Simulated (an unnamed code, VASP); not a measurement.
# SiC (Moissanite 3C): VASP beside the unnamed code, part 2 of 2

One calculation is typed for both programs; each brings its own data sets. How far apart do they land? The structure shown is the end of the unnamed-code relaxation below.

VASP 6.6.1 and the unnamed code.

So far: Set-up; the unnamed code: relaxation, HSE06.

## 3. VASP: single point, HSE06

Level of this step: HSE06; plane waves and PAW (Si, C) (VASP).

The same cell, functional and mesh now go to VASP, with its own data sets.

Lines of VASP's logs that name or quote its potential files are left out.

The run reads the wave functions of an earlier VASP run, which isn't shown here.

The input, INCAR:

```
SYSTEM = SiC
PREC = Accurate
ENCUT = 520
EDIFF = 1E-06
NELM = 100
ISMEAR = 0
SIGMA = 0.01
LREAL = .FALSE.
ALGO = Normal
LHFCALC = .TRUE.
AEXX = 0.25
GGA = PE
HFSCREEN = 0.208
LASPH = .TRUE.
NBANDS = 10
PRECFOCK = Fast
LORBIT = 11
LWAVE = .FALSE.
LCHARG = .FALSE.
KPAR = 8
ISIF = 2
```

The input, POSCAR:

```
SiC
1.0
    0.0000000000      2.1746268383      2.1746268383
    2.1746268383      0.0000000000      2.1746268383
    2.1746268383      2.1746268383      0.0000000000
Si C
1 1
Direct
    0.0000000000      0.0000000000      0.0000000000
    0.2500000000      0.2500000000      0.2500000000
```

The input, KPOINTS:

```
Automatic mesh
0
Gamma
6 6 6
0 0 0
```

Potentials, in the order of the species: Si and C (PBE family, release 64).

Run with:

```sh
> mpirun -np 8 vasp_std
```

Numbers of over 12 decimals in the logs are rounded to 6 here.

Log:

```text
[banner, memory and clock lines left out]
running    8 mpi-ranks, on    1 nodes
 distrk:  each k-point on    1 cores,    8 groups
 distr:  one band on    1 cores,    1 groups

 POSCAR found type information on POSCAR SiC
 POSCAR found :  2 types and       2 ions
|                                                                             |
|           W    W    AA    RRRRR   N    N  II  N    N   GGGG   !!!           |
|           W    W   A  A   R    R  NN   N  II  NN   N  G    G  !!!           |
|           W    W  A    A  R    R  N N  N  II  N N  N  G       !!!           |
|           W WW W  AAAAAA  RRRRR   N  N N  II  N  N N  G  GGG   !            |
|           WW  WW  A    A  R   R   N   NN  II  N   NN  G    G                |
|           W    W  A    A  R    R  N    N  II  N    N   GGGG   !!!           |
|                                                                             |
|     For optimal performance we recommend to set                             |
|       NCORE = 2 up to number-of-cores-per-socket                            |
|     NCORE specifies how many cores store one orbital (NPAR=cpu/NCORE).      |
|     This setting can greatly improve the performance of VASP for DFT.       |
|     The default, NCORE=1 might be grossly inefficient on modern             |
|     multi-core architectures or massively parallel machines. Do your        |
|     Unfortunately you need to use the default for GW and RPA                |
|     calculations (for HF NCORE is supported but not extensively tested      |
|     yet).                                                                   |
|                                                                             |

 LDA part: xc-table for (Slater+PW92), standard interpolation
 found WAVECAR, reading the header
 POSCAR, INCAR and KPOINTS ok, starting setup
 FFT: planning ... GRIDC
 FFT: planning ... GRID_SOFT
 FFT: planning ... GRID
 reading WAVECAR
 the WAVECAR file was read successfully
 initial charge from wavefunction
 entering main loop
       N       E                     dE             d eps       ncg     rms          rms(c)
DAV:   1    -0.174149704719E+02   -0.17415E+02   -0.34851E-01   322   0.400E+00    0.291E+00
DAV:   2    -0.174162767242E+02   -0.13063E-02   -0.36170E-03   360   0.492E-01    0.184E+00
DAV:   3    -0.174157449204E+02    0.53180E-03   -0.24482E-04   372   0.111E-01    0.108E+00
DAV:   4    -0.174155655322E+02    0.17939E-03   -0.81085E-05   328   0.590E-02    0.615E-01
DAV:   5    -0.174155061507E+02    0.59381E-04   -0.25317E-05   326   0.360E-02    0.349E-01
DAV:   6    -0.174154880728E+02    0.18078E-04   -0.68965E-06   324   0.198E-02    0.199E-01
DAV:   7    -0.174154818191E+02    0.62537E-05   -0.22225E-06   312   0.115E-02    0.113E-01
DAV:   8    -0.174154800898E+02    0.17294E-05   -0.62020E-07   160   0.634E-03    0.657E-02
DAV:   9    -0.174154795840E+02    0.50579E-06   -0.26368E-07   160   0.449E-03
   1 F= -.17415480E+02 E0= -.17415480E+02  d E =-.483678E-85
```

OUTCAR, selected parts (step 3):

```text
ion  position               nearest neighbor table
   1  0.000  0.000  0.000-   2 1.88   2 1.88   2 1.88   2 1.88
   2  0.250  0.250  0.250-   1 1.88   1 1.88   1 1.88   1 1.88

  LATTYP: Found a face centered cubic cell.
 ALAT       =     4.3492536766

 Subroutine GETGRP returns: Found 24 space group operations
 (whereof 24 operations were pure point group operations)

The static configuration has the point symmetry T_d .

 Found     16 irreducible k-points:

   k-points           NKPTS =     16   k-points in BZ     NKDIM =    216   number of bands    NBANDS=     10

   dimension x,y,z NGX =    24 NGY =   24 NGZ =   24
   dimension x,y,z NGXF=    48 NGYF=   48 NGZF=   48

   ENCUT  =  520.0 eV  38.22 Ry    6.18 a.u.   5.72  5.72  5.72*2*pi/ulx,y,z

   NELECT =       8.0000    total number of electrons

 k-points in reciprocal lattice and weights: Automatic mesh
   0.00000000  0.00000000  0.00000000       0.005
   0.16666667  0.00000000  0.00000000       0.037
   0.33333333  0.00000000  0.00000000       0.037
   0.50000000  0.00000000  0.00000000       0.019
   0.16666667  0.16666667  0.00000000       0.028
   0.33333333  0.16666667  0.00000000       0.111
   0.50000000  0.16666667  0.00000000       0.111
  -0.33333333  0.16666667  0.00000000       0.111
  -0.16666667  0.16666667  0.00000000       0.056
[...]
-0.33333333  0.33333333  0.16666667       0.111
  -0.33333333  0.50000000  0.16666667       0.056

  exchange ACFDT corr.  =         0.00000000  see jH, gK, PRB 81, 115126

 average (electrostatic) potential at core
       1 -76.6297       2 -40.8541

 E-fermi :   7.6973

 k-point     1 :       0.0000    0.0000    0.0000
  band No.  band energies     occupation
      1      -9.4747      2.00000
      2       7.5606      2.00000
      3       7.5606      2.00000
      4       7.5606      2.00000
      5      15.1723      0.00000
      6      16.1902      0.00000
      7      16.1902      0.00000
      8      16.1902      0.00000
      9      23.6780      0.00000
    ...

 k-point     2 :       0.1667    0.0000    0.0000
  band No.  band energies     occupation
      1      -8.8859      2.00000
      2       4.9750      2.00000
      3       7.2016      2.00000
      4       7.2016      2.00000
      5      15.2140      0.00000
      6      16.7588      0.00000
      7      16.7588      0.00000
      8      17.4057      0.00000
      9      22.0243      0.00000
    ...

 k-point     3 :       0.3333    0.0000    0.0000
  band No.  band energies     occupation
      1      -7.2209      2.00000
      2       0.7638      2.00000
      3       6.6339      2.00000
      4       6.6339      2.00000
      5      14.5164      0.00000
      6      16.5272      0.00000
      7      16.5272      0.00000
      8      19.0687      0.00000
      9      23.4817      0.00000
    ...

  Total       -0.0512307     -0.0512307     -0.0512307     -0.0000000      0.0000000     -0.0000000
  in kB       -3.9907663     -3.9907663     -3.9907663     -0.0000000      0.0000000     -0.0000000
  external PRESSURE =      -3.9907663 kB  Pullay stress =       0.0000000 kB

  energy-cutoff  :      520.00
  volume of cell :       20.57
      direct lattice vectors                 reciprocal lattice vectors
     0.000000000  2.174626838  2.174626838    -0.229924505  0.229924505  0.229924505
     2.174626838  0.000000000  2.174626838     0.229924505 -0.229924505  0.229924505
     2.174626838  2.174626838  0.000000000     0.229924505  0.229924505 -0.229924505

 POSITION                                       TOTAL-FORCE (eV/Angst)
 -----------------------------------------------------------------------------------
      0.00000      0.00000      0.00000        -0.000000     -0.000000     -0.000000
      1.08731      1.08731      1.08731         0.000000      0.000000      0.000000
 -----------------------------------------------------------------------------------
    total drift:                                0.000001     -0.000000      0.000000

  FREE ENERGIE OF THE ION-ELECTRON SYSTEM (eV)
  ---------------------------------------------------
  free  energy   TOTEN  =       -17.4154795840 eV

  energy  without entropy=      -17.4154795840  energy(sigma->0) =      -17.41547958

 total charge
# of ion       s       p       d       tot
------------------------------------------
    1        0.718   0.991   0.000   1.709
    2        0.839   1.718   0.000   2.557
--------------------------------------------------
tot          1.557   2.709   0.000   4.266

[... 3 further parts left out ...]
```

The PAW data sets were made with PBE, which is usual practice but a small mismatch for other functionals.

## 4. Comparison

Known differences besides the potentials themselves: exact exchange at q = 0 is treated differently, which shows on coarse meshes; VASP keeps PBE cores, the unnamed code makes them for the functional; fixed occupations in the unnamed code, narrow Gaussian smearing in VASP; the cutoff is 420 eV in the unnamed code and 520 eV in VASP; the unnamed code's pressure holds a Pulay correction, VASP's none; VASP takes a coarser grid for exact exchange (PRECFOCK = Fast). Total energies have different zeros and are not compared.

Compared:

| quantity | unnamed code | VASP | difference |
| --- | --- | --- | --- |
| pressure (GPa) | 0.00 | -0.40 | +0.40 |
| gap on the k mesh (eV) | 2.224 | 2.228 | -0.004 |

A gap on the mesh is an upper bound, since the band edges may lie between its points.

## 5. Outcome

```json
{
 "difference in gap on the k mesh (single point, HSE06)": "-0.0037 eV"
}
```

In words: The difference in gap on the k mesh is -0.0037 eV (single point, HSE06), within the 0.08 eV picked in this series as the mark of a large difference. 1 further pair of this series is not shown here. Such differences can come from data sets, numerical settings and the points named under the comparisons, not from the functional's error against experiment.

[Lines on the potential files, build, host, timing and source positions are cut from VASP's logs without a mark.]

[Logs are printed without paths, hosts, clocks, repeated set-up lines and the standing remarks that a program may print on its own settings, such as how far it seeks lower states.]

[Hosts, paths, dates, database ids (printed as entryN), source tags and the programs' standing remarks are cut or masked in the printed files.]

[VASP runs that did not converge can be left out without a line of their own.]
